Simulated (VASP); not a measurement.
# How strain moves the gap of Bi2Te3 (Tellurobismuthite), part 2 of 2

How do the gap and the pressure of Bi2Te3 (Tellurobismuthite) answer to a change of volume or shape? All runs use PBEsol. Left out of this account: 1 further run (self-consistent run: a reference on another mesh). The start is a cell from a database of measured crystal structures.

VASP 6.6.1; PBEsol; plane waves and PAW (Bi_d, Te).

Still holding for the runs below: Spin-orbit coupling is off here; with elements this heavy it splits and shifts levels by tenths of an eV or more.

So far, least gap on mesh and path (eV): step 2 (bands, cell as listed) 0.225; step 3 (cell volume +4.0 %) 0.247; step 4 (cell volume +8.0 %) 0.266; step 5 (bands, sheared, principal strains -1.7, -0.2, +1.9 %) 0.148.

### 6. Bands, volume times 0.96

The cell is compressed evenly, with fractional positions held.

The input, INCAR:

```
SYSTEM = Bi2Te3
PREC = Accurate
ENCUT = 400
EDIFF = 1E-06
NELM = 100
ISMEAR = -1
SIGMA = 0.05
LREAL = .FALSE.
ALGO = Normal
GGA = PS
NBANDS = 39
LORBIT = 11
LWAVE = .FALSE.
LCHARG = .FALSE.
KPAR = 4
```

The input, POSCAR:

```
Bi2Te3
1.0
   -4.3267224632      0.0000000000      0.0000000000
    2.1633612316     -3.7470515683      0.0000000000
    2.1633612316      1.2490171894     10.0282759508
Bi Te
2 3
Direct
    0.8000000000      0.4000000000      0.2000000000
    0.2000000000      0.6000000000      0.8000000000
    0.0000000000      0.0000000000      0.0000000000
    0.4190000000      0.2095000000      0.6285000000
    0.5810000000      0.7905000000      0.3715000000
```

The input, KPOINTS:

```
Automatic mesh
0
Gamma
8 8 8
0 0 0
```

The input, KPOINTS_OPT:

```
Line mode
16
Line-mode
Reciprocal
  0.00000000   0.00000000   0.00000000 GAMMA
  0.00000000  -0.50000000   0.00000000 L

  0.00000000  -0.50000000   0.00000000 L
 -0.35401678  -0.32299161   0.17700839 B1

 -0.32299161  -0.32299161  -0.17700839 B
  0.00000000   0.00000000  -0.50000000 Z

  0.00000000   0.00000000  -0.50000000 Z
  0.00000000   0.00000000   0.00000000 GAMMA

  0.00000000   0.00000000   0.00000000 GAMMA
 -0.33850420  -0.33850420   0.33850420 X

 -0.33850420  -0.32299161   0.00000000 Q
 -0.50000000   0.00000000   0.00000000 F

 -0.50000000   0.00000000   0.00000000 F
 -0.48448741   0.00000000  -0.17700839 P1

 -0.48448741   0.00000000  -0.17700839 P1
  0.00000000   0.00000000  -0.50000000 Z

  0.00000000  -0.50000000   0.00000000 L
  0.00000000  -0.48448741  -0.33850420 P
```

The projector-augmented-wave data sets are Bi_d and Te (PBE family, release 64).

Launch:

```bash
mpirun -np 4 vasp_std
```

The job ended after 59 s (4 MPI ranks of Intel Xeon 6975P-C (Granite Rapids), shared host; peak memory 1.9 GiB; 3.8 min of CPU time).

Numbers from this step:

| Quantity | Value |
| --- | --- |
| irreducible k-points | 65 |
| symmetry operations | 12 |
| free energy (TOTEN) | -20.27 eV |
| energy at zero smearing | -20.27 eV |
| Fermi energy | 6.732 eV |
| pressure | 1.681 GPa |
| least gap on mesh and path | 0.1982 eV |
| least direct gap on mesh and path | 0.1982 eV |

The electronic bands at the labelled points (eV, zero at the valence-band top; v1 is the highest filled band, c1 the lowest empty one):

| point | v4 | v3 | v2 | v1 | c1 | c2 | c3 | c4 |
| --- | --- | --- | --- | --- | --- | --- | --- | --- |
| Γ | -1.84 | -0.96 | -0.96 | 0.00 | 0.20 | 0.56 | 0.56 | 1.90 |
| 0.47 of the way | -2.05 | -1.10 | -0.93 | -0.62 | 0.96 | 1.36 | 1.46 | 2.43 |
| L | -3.13 | -2.63 | -1.02 | -0.56 | 0.47 | 0.98 | 2.64 | 2.79 |
| 0.47 of the way | -2.59 | -2.33 | -2.02 | -1.68 | 2.10 | 2.13 | 2.78 | 2.90 |
| B1 | -2.75 | -2.12 | -1.08 | -0.86 | 1.15 | 1.40 | 2.58 | 3.30 |
| jump to B | -2.75 | -2.12 | -1.08 | -0.86 | 1.15 | 1.40 | 2.58 | 3.30 |
| 0.53 of the way | -1.90 | -1.63 | -1.31 | -1.28 | 1.48 | 2.03 | 2.13 | 2.17 |
| Z | -1.54 | -1.28 | -1.28 | -0.46 | 0.77 | 1.08 | 1.08 | 1.60 |
| 0.47 of the way | -1.68 | -1.11 | -1.11 | -0.31 | 0.56 | 0.80 | 0.80 | 1.79 |
| Γ | -1.84 | -0.96 | -0.96 | 0.00 | 0.20 | 0.56 | 0.56 | 1.90 |
| 0.47 of the way | -2.56 | -0.86 | -0.78 | -0.49 | 0.73 | 1.22 | 1.31 | 2.69 |
| X | -3.19 | -1.77 | -1.52 | -0.71 | 1.01 | 2.02 | 2.06 | 3.73 |
| jump to Q | -3.19 | -1.77 | -1.52 | -0.71 | 1.01 | 2.02 | 2.06 | 3.73 |
| 0.47 of the way | -3.40 | -1.04 | -0.64 | -0.63 | 0.77 | 0.83 | 1.19 | 3.21 |
| F | -2.15 | -1.94 | -1.70 | -1.05 | 0.74 | 1.41 | 2.06 | 2.66 |
| 0.47 of the way | -2.34 | -1.75 | -1.65 | -1.13 | 0.82 | 1.37 | 1.94 | 2.58 |
| P1 | -2.64 | -1.50 | -1.43 | -1.35 | 1.09 | 1.23 | 1.66 | 2.48 |
| 0.47 of the way | -2.43 | -1.49 | -1.04 | -0.64 | 0.97 | 1.15 | 1.92 | 2.64 |
| Z | -1.54 | -1.28 | -1.28 | -0.46 | 0.77 | 1.08 | 1.08 | 1.60 |
| jump to L | -3.13 | -2.63 | -1.02 | -0.56 | 0.47 | 0.98 | 2.64 | 2.79 |
| 0.47 of the way | -2.99 | -2.17 | -1.16 | -0.84 | 0.75 | 1.17 | 2.09 | 2.54 |
| P | -2.64 | -1.50 | -1.43 | -1.35 | 1.09 | 1.23 | 1.66 | 2.48 |

Of the projections kept (Bi, Te), the largest for each band there; the rest of the weight can lie on other orbitals:

| point | v4 | v3 | v2 | v1 | c1 | c2 | c3 | c4 |
| --- | --- | --- | --- | --- | --- | --- | --- | --- |
| Γ | Te 0.72 | Te 0.93 | Te 0.93 | Te 0.76 | Bi 0.66 | Bi 0.71 | Bi 0.71 | Te 0.54 |
| L | Te 0.65 | Te 0.84 | Te 0.93 | Te 0.80 | Bi 0.64 | Bi 0.64 | Te 0.69 | Te 0.61 |
| B1 | Te 0.53 | Te 0.85 | Te 0.87 | Te 0.77 | Bi 0.53 | Bi 0.60 | Te 0.58 | Bi 0.52 |
| B | Te 0.53 | Te 0.85 | Te 0.87 | Te 0.77 | Bi 0.53 | Bi 0.60 | Te 0.58 | Bi 0.52 |
| Z | Te 0.59 | Te 0.94 | Te 0.94 | Te 0.57 | Te 0.65 | Bi 0.57 | Bi 0.57 | Bi 0.64 |
| Γ | Te 0.72 | Te 0.93 | Te 0.93 | Te 0.76 | Bi 0.66 | Bi 0.71 | Bi 0.71 | Te 0.54 |

Force by atom:

| atom | x (eV/Å) | y (eV/Å) | z (eV/Å) | size |
| --- | --- | --- | --- | --- |
| Bi1 | 0.000 | 0.000 | -0.068 | 0.068 |
| Bi2 | 0.000 | 0.000 | 0.068 | 0.068 |
| Te3 | 0.000 | 0.000 | 0.000 | 0.000 |
| Te4 | 0.000 | 0.000 | -0.164 | 0.164 |
| Te5 | 0.000 | 0.000 | 0.164 | 0.164 |

The gap is 0.20 eV, direct at Γ. That is -0.03 eV from the cell as listed. The pressure is 1.68 GPa.

### 7. Bands, volume times 0.92

The cell is scaled evenly once more. A prediction first. A parabola through the 4 pressures of evenly scaled cells so far, P = -0.60 -51.2 t +112 t² GPa with t = ln(V/V₁) and V₁ the volume at scale 1, gives 4.45 GPa at t = -0.0834. A straight line through the gaps, 0.223 +0.58 t eV, gives 0.18 eV.

INCAR is that of step 6.

Edit POSCAR of step 6 so:

```diff
@@ -2,5 +2,5 @@
 1.0
-   -4.3267224632      0.0000000000      0.0000000000
-    2.1633612316     -3.7470515683      0.0000000000
-    2.1633612316      1.2490171894     10.0282759508
+   -4.2657745918      0.0000000000      0.0000000000
+    2.1328872959     -3.6942691633      0.0000000000
+    2.1328872959      1.2314230544      9.8870138111
 Bi Te
```

KPOINTS is that of step 6.

KPOINTS_OPT is that of step 6.

Launch:

```bash
mpirun -np 4 vasp_std
```

Run time: 60 s. Hardware: 4 MPI ranks; peak memory 1.9 GiB.

Numbers from this step:

* SCF cycles: 14
* free energy (TOTEN): -20.14 eV
* energy at zero smearing: -20.14 eV
* Fermi energy: 7.329 eV
* pressure: 4.545 GPa
* least gap on mesh and path: 0.1667 eV
* least direct gap on mesh and path: 0.1667 eV

The electronic bands at the labelled points (eV, zero at the valence-band top; v1 is the highest filled band, c1 the lowest empty one):

| point | v4 | v3 | v2 | v1 | c1 | c2 | c3 | c4 |
| --- | --- | --- | --- | --- | --- | --- | --- | --- |
| Γ | -2.00 | -1.08 | -1.08 | 0.00 | 0.17 | 0.47 | 0.47 | 1.85 |
| 0.53 of the way | -2.43 | -1.19 | -1.13 | -0.74 | 0.90 | 1.33 | 1.45 | 2.57 |
| L | -3.36 | -2.84 | -1.14 | -0.61 | 0.41 | 0.91 | 2.53 | 2.78 |
| 0.47 of the way | -2.79 | -2.50 | -2.18 | -1.81 | 2.13 | 2.13 | 2.85 | 2.96 |
| B1 | -2.95 | -2.30 | -1.19 | -0.94 | 1.14 | 1.37 | 2.65 | 3.38 |
| jump to B | -2.95 | -2.30 | -1.19 | -0.94 | 1.14 | 1.37 | 2.65 | 3.38 |
| 0.47 of the way | -1.90 | -1.76 | -1.48 | -1.40 | 1.62 | 1.90 | 1.97 | 2.29 |
| Z | -1.67 | -1.41 | -1.41 | -0.47 | 0.72 | 1.03 | 1.03 | 1.56 |
| 0.53 of the way | -1.85 | -1.21 | -1.21 | -0.28 | 0.48 | 0.67 | 0.67 | 1.79 |
| Γ | -2.00 | -1.08 | -1.08 | 0.00 | 0.17 | 0.47 | 0.47 | 1.85 |
| 0.47 of the way | -2.75 | -0.96 | -0.85 | -0.55 | 0.69 | 1.23 | 1.30 | 2.72 |
| X | -3.40 | -1.92 | -1.65 | -0.79 | 0.96 | 2.06 | 2.08 | 3.84 |
| jump to Q | -3.40 | -1.92 | -1.65 | -0.79 | 0.96 | 2.06 | 2.08 | 3.84 |
| 0.53 of the way | -3.52 | -1.18 | -0.74 | -0.72 | 0.69 | 0.81 | 1.11 | 2.86 |
| F | -2.30 | -2.06 | -1.87 | -1.15 | 0.64 | 1.31 | 2.08 | 2.70 |
| 0.53 of the way | -2.53 | -1.82 | -1.80 | -1.25 | 0.77 | 1.27 | 1.91 | 2.51 |
| P1 | -2.81 | -1.65 | -1.55 | -1.46 | 1.03 | 1.17 | 1.64 | 2.38 |
| 0.53 of the way | -2.54 | -1.71 | -1.08 | -0.56 | 0.87 | 1.00 | 2.15 | 2.58 |
| Z | -1.67 | -1.41 | -1.41 | -0.47 | 0.72 | 1.03 | 1.03 | 1.56 |
| jump to L | -3.36 | -2.84 | -1.14 | -0.61 | 0.41 | 0.91 | 2.53 | 2.78 |
| 0.47 of the way | -3.21 | -2.35 | -1.29 | -0.91 | 0.70 | 1.11 | 2.09 | 2.40 |
| P | -2.81 | -1.65 | -1.55 | -1.46 | 1.03 | 1.17 | 1.64 | 2.38 |

Of the projections kept (Bi, Te), the largest for each band there; the rest of the weight can lie on other orbitals:

| point | v4 | v3 | v2 | v1 | c1 | c2 | c3 | c4 |
| --- | --- | --- | --- | --- | --- | --- | --- | --- |
| Γ | Te 0.72 | Te 0.92 | Te 0.92 | Te 0.76 | Bi 0.64 | Bi 0.71 | Bi 0.71 | Te 0.55 |
| L | Te 0.65 | Te 0.83 | Te 0.92 | Te 0.79 | Bi 0.63 | Bi 0.64 | Te 0.71 | Te 0.61 |
| B1 | Te 0.53 | Te 0.84 | Te 0.86 | Te 0.75 | Bi 0.52 | Bi 0.60 | Te 0.58 | Bi 0.51 |
| B | Te 0.53 | Te 0.84 | Te 0.86 | Te 0.75 | Bi 0.52 | Bi 0.60 | Te 0.58 | Bi 0.51 |
| Z | Te 0.62 | Te 0.94 | Te 0.94 | Te 0.58 | Te 0.66 | Bi 0.57 | Bi 0.57 | Bi 0.64 |
| Γ | Te 0.72 | Te 0.92 | Te 0.92 | Te 0.76 | Bi 0.64 | Bi 0.71 | Bi 0.71 | Te 0.55 |

Force by atom:

| atom | x (eV/Å) | y (eV/Å) | z (eV/Å) | size |
| --- | --- | --- | --- | --- |
| Bi1 | 0.000 | 0.000 | -0.191 | 0.191 |
| Bi2 | 0.000 | 0.000 | 0.191 | 0.191 |
| Te3 | 0.000 | 0.000 | 0.000 | 0.000 |
| Te4 | 0.000 | 0.000 | -0.471 | 0.471 |
| Te5 | 0.000 | 0.000 | 0.471 | 0.471 |

The gap is 0.17 eV, direct at Γ. That is -0.06 eV from the cell as listed. The pressure is 4.54 GPa. The parabola predicted 4.45 GPa, -0.10 GPa off. The line predicted a gap of 0.18 eV, +0.01 eV off.

### 8. Bands, atoms displaced by up to 0.03 Å

The atoms are moved off their sites at random, as a crude picture of disorder.

INCAR is that of step 7.

The input, POSCAR:

```
Bi2Te3
1.0
   -4.3860000000      0.0000000000      0.0000000000
    2.1930000000     -3.7983874210      0.0000000000
    2.1930000000      1.2661291403     10.1656666667
Bi Te
2 3
Direct
    0.7954030000      0.3934390000      0.2007950000
    0.2008560000      0.5970330000      0.8003810000
   -0.0032900000      0.0020540000      0.0009050000
    0.4146810000      0.2061240000      0.6263370000
    0.5782150000      0.7843360000      0.3723590000
```

KPOINTS is that of step 7.

KPOINTS_OPT is that of step 7.

Launch:

```bash
mpirun -np 4 vasp_std
```

Elapsed: 2.5 min, on 4 MPI ranks; peak memory 5.6 GiB.

Numbers from this step:

* SCF cycles: 13
* irreducible k-points: 260
* symmetry operations: 1
* free energy (TOTEN): -20.28 eV
* energy at zero smearing: -20.28 eV
* Fermi energy: 6.193 eV
* pressure: -0.7585 GPa
* least gap on mesh and path: 0.2305 eV
* least direct gap on mesh and path: 0.2305 eV

The electronic bands at the labelled points (eV, zero at the valence-band top; v1 is the highest filled band, c1 the lowest empty one):

| point | v4 | v3 | v2 | v1 | c1 | c2 | c3 | c4 |
| --- | --- | --- | --- | --- | --- | --- | --- | --- |
| Γ | -1.67 | -0.85 | -0.84 | 0.00 | 0.23 | 0.60 | 0.64 | 1.95 |
| 0.47 of the way | -1.95 | -0.99 | -0.87 | -0.57 | 0.97 | 1.36 | 1.47 | 2.38 |
| L | -2.90 | -2.48 | -0.90 | -0.50 | 0.51 | 1.00 | 2.71 | 2.73 |
| 0.47 of the way | -2.40 | -2.17 | -1.90 | -1.59 | 2.05 | 2.13 | 2.70 | 2.81 |
| B1 | -2.56 | -1.99 | -0.98 | -0.79 | 1.14 | 1.39 | 2.50 | 3.18 |
| jump to B | -2.57 | -1.99 | -0.97 | -0.79 | 1.13 | 1.38 | 2.51 | 3.20 |
| 0.47 of the way | -1.60 | -1.52 | -1.28 | -1.24 | 1.63 | 1.88 | 1.94 | 2.24 |
| Z | -1.37 | -1.16 | -1.15 | -0.48 | 0.84 | 1.10 | 1.14 | 1.60 |
| 0.53 of the way | -1.54 | -0.97 | -0.96 | -0.27 | 0.55 | 0.78 | 0.82 | 1.84 |
| Γ | -1.67 | -0.85 | -0.84 | 0.00 | 0.23 | 0.60 | 0.64 | 1.95 |
| 0.47 of the way | -2.40 | -0.75 | -0.71 | -0.44 | 0.77 | 1.18 | 1.28 | 2.68 |
| X | -2.98 | -1.63 | -1.42 | -0.65 | 1.01 | 1.96 | 2.02 | 3.60 |
| jump to Q | -3.00 | -1.63 | -1.42 | -0.64 | 1.00 | 1.97 | 2.02 | 3.60 |
| 0.47 of the way | -3.19 | -0.93 | -0.60 | -0.56 | 0.78 | 0.86 | 1.18 | 3.30 |
| F | -2.03 | -1.83 | -1.56 | -0.95 | 0.76 | 1.49 | 2.04 | 2.60 |
| 0.53 of the way | -2.25 | -1.61 | -1.49 | -1.05 | 0.87 | 1.42 | 1.89 | 2.56 |
| P1 | -2.48 | -1.38 | -1.33 | -1.24 | 1.09 | 1.27 | 1.65 | 2.53 |
| 0.47 of the way | -2.24 | -1.37 | -0.92 | -0.58 | 0.94 | 1.17 | 1.89 | 2.65 |
| Z | -1.37 | -1.16 | -1.15 | -0.48 | 0.84 | 1.10 | 1.14 | 1.60 |
| jump to L | -2.90 | -2.48 | -0.90 | -0.50 | 0.51 | 1.00 | 2.71 | 2.73 |
| 0.47 of the way | -2.77 | -2.03 | -1.04 | -0.78 | 0.78 | 1.18 | 2.05 | 2.64 |
| P | -2.48 | -1.37 | -1.34 | -1.24 | 1.09 | 1.28 | 1.65 | 2.54 |

Of the projections kept (Bi, Te), the largest for each band there; the rest of the weight can lie on other orbitals:

| point | v4 | v3 | v2 | v1 | c1 | c2 | c3 | c4 |
| --- | --- | --- | --- | --- | --- | --- | --- | --- |
| Γ | Te 0.71 | Te 0.93 | Te 0.93 | Te 0.77 | Bi 0.67 | Bi 0.73 | Bi 0.72 | Te 0.54 |
| L | Te 0.66 | Te 0.86 | Te 0.93 | Te 0.81 | Bi 0.65 | Bi 0.65 | Te 0.62 | Te 0.65 |
| B1 | Te 0.53 | Te 0.86 | Te 0.87 | Te 0.78 | Bi 0.54 | Bi 0.60 | Te 0.58 | Bi 0.53 |
| B | Te 0.53 | Te 0.86 | Te 0.87 | Te 0.78 | Bi 0.54 | Bi 0.60 | Te 0.58 | Bi 0.53 |
| Z | Te 0.61 | Te 0.94 | Te 0.94 | Te 0.57 | Te 0.64 | Bi 0.58 | Bi 0.58 | Bi 0.65 |
| Γ | Te 0.71 | Te 0.93 | Te 0.93 | Te 0.77 | Bi 0.67 | Bi 0.73 | Bi 0.72 | Te 0.54 |

Force by atom:

| atom | x (eV/Å) | y (eV/Å) | z (eV/Å) | size |
| --- | --- | --- | --- | --- |
| Bi1 | -0.023 | -0.012 | 0.043 | 0.051 |
| Bi2 | 0.046 | -0.004 | -0.139 | 0.146 |
| Te3 | -0.048 | 0.063 | -0.032 | 0.086 |
| Te4 | -0.022 | -0.012 | 0.238 | 0.239 |
| Te5 | 0.048 | -0.035 | -0.109 | 0.124 |

The gap is 0.23 eV, direct at Γ. That is +0.01 eV from the cell as listed. The pressure is -0.76 GPa, and the symmetry operations fall from 12 to 1.

### 9. The runs together

```
                                         cell   mesh  pressure (GPa)  gap (eV)  direct gap (eV)
                               cell as listed  8×8×8           -0.60     0.225            0.225
                            volume times 1.04  8×8×8           -2.42     0.247            0.247
                            volume times 1.08  8×8×8           -3.87     0.266            0.266
sheared, principal strains -1.7, -0.2, +1.9 %  8×8×8           -0.57     0.148            0.148
                            volume times 0.96  8×8×8            1.68     0.198            0.198
                            volume times 0.92  8×8×8            4.54     0.167            0.167
              atoms displaced by up to 0.03 Å  8×8×8           -0.76     0.230            0.230
```

### 10. Summary of results

```
gap, cell as listed                                         : 0.225 eV
gap, volume times 1.04                                      : 0.247 eV
gap, volume times 1.08                                      : 0.266 eV
gap, sheared, principal strains -1.7, -0.2, +1.9 %          : 0.148 eV
gap, volume times 0.96                                      : 0.198 eV
gap, volume times 0.92                                      : 0.167 eV
gap, atoms displaced by up to 0.03 Å                        : 0.230 eV
bulk modulus at the listed volume, shape and positions held : 51.6 GPa
volume deformation potential of the gap                     : 0.612 eV
```

At the listed volume the gap of Bi2Te3 (Tellurobismuthite) changes by +0.61 eV per unit of ln V, its volume deformation potential under even scaling. A real pressure also changes the shape of this cell, so no pressure coefficient follows. The slope of pressure against ln V at the listed volume gives a bulk modulus of 51.6 GPa at fixed shape and positions, an upper bound since the atoms bear forces. With sheared, principal strains -1.7, -0.2, +1.9 %, the least gap on mesh and path moves by -0.08 eV. With atoms displaced by up to 0.03 Å, the least gap on mesh and path moves by +0.01 eV. The atoms were not relaxed in the changed cells. Spin-orbit coupling is left out, and with elements this heavy it would split and shift bands near the edges, and it can change the kind of a small gap.

[Lines on the potential files, build, host, timing and source positions are cut from VASP's logs without a mark.]

[Logs are printed without paths, hosts, clocks, repeated set-up lines and the standing remarks that a program may print on its own settings, such as how far it seeks lower states.]

[Hosts, paths, dates, database ids (printed as entryN), source tags and the programs' standing remarks are cut or masked in the printed files.]

[A measured line is paired with the nearest computed mode of its activity, which favours agreement.]

[In band tables of VASP the shares of atoms and orbitals are scaled to a sum of 1 inside the atoms' spheres.]
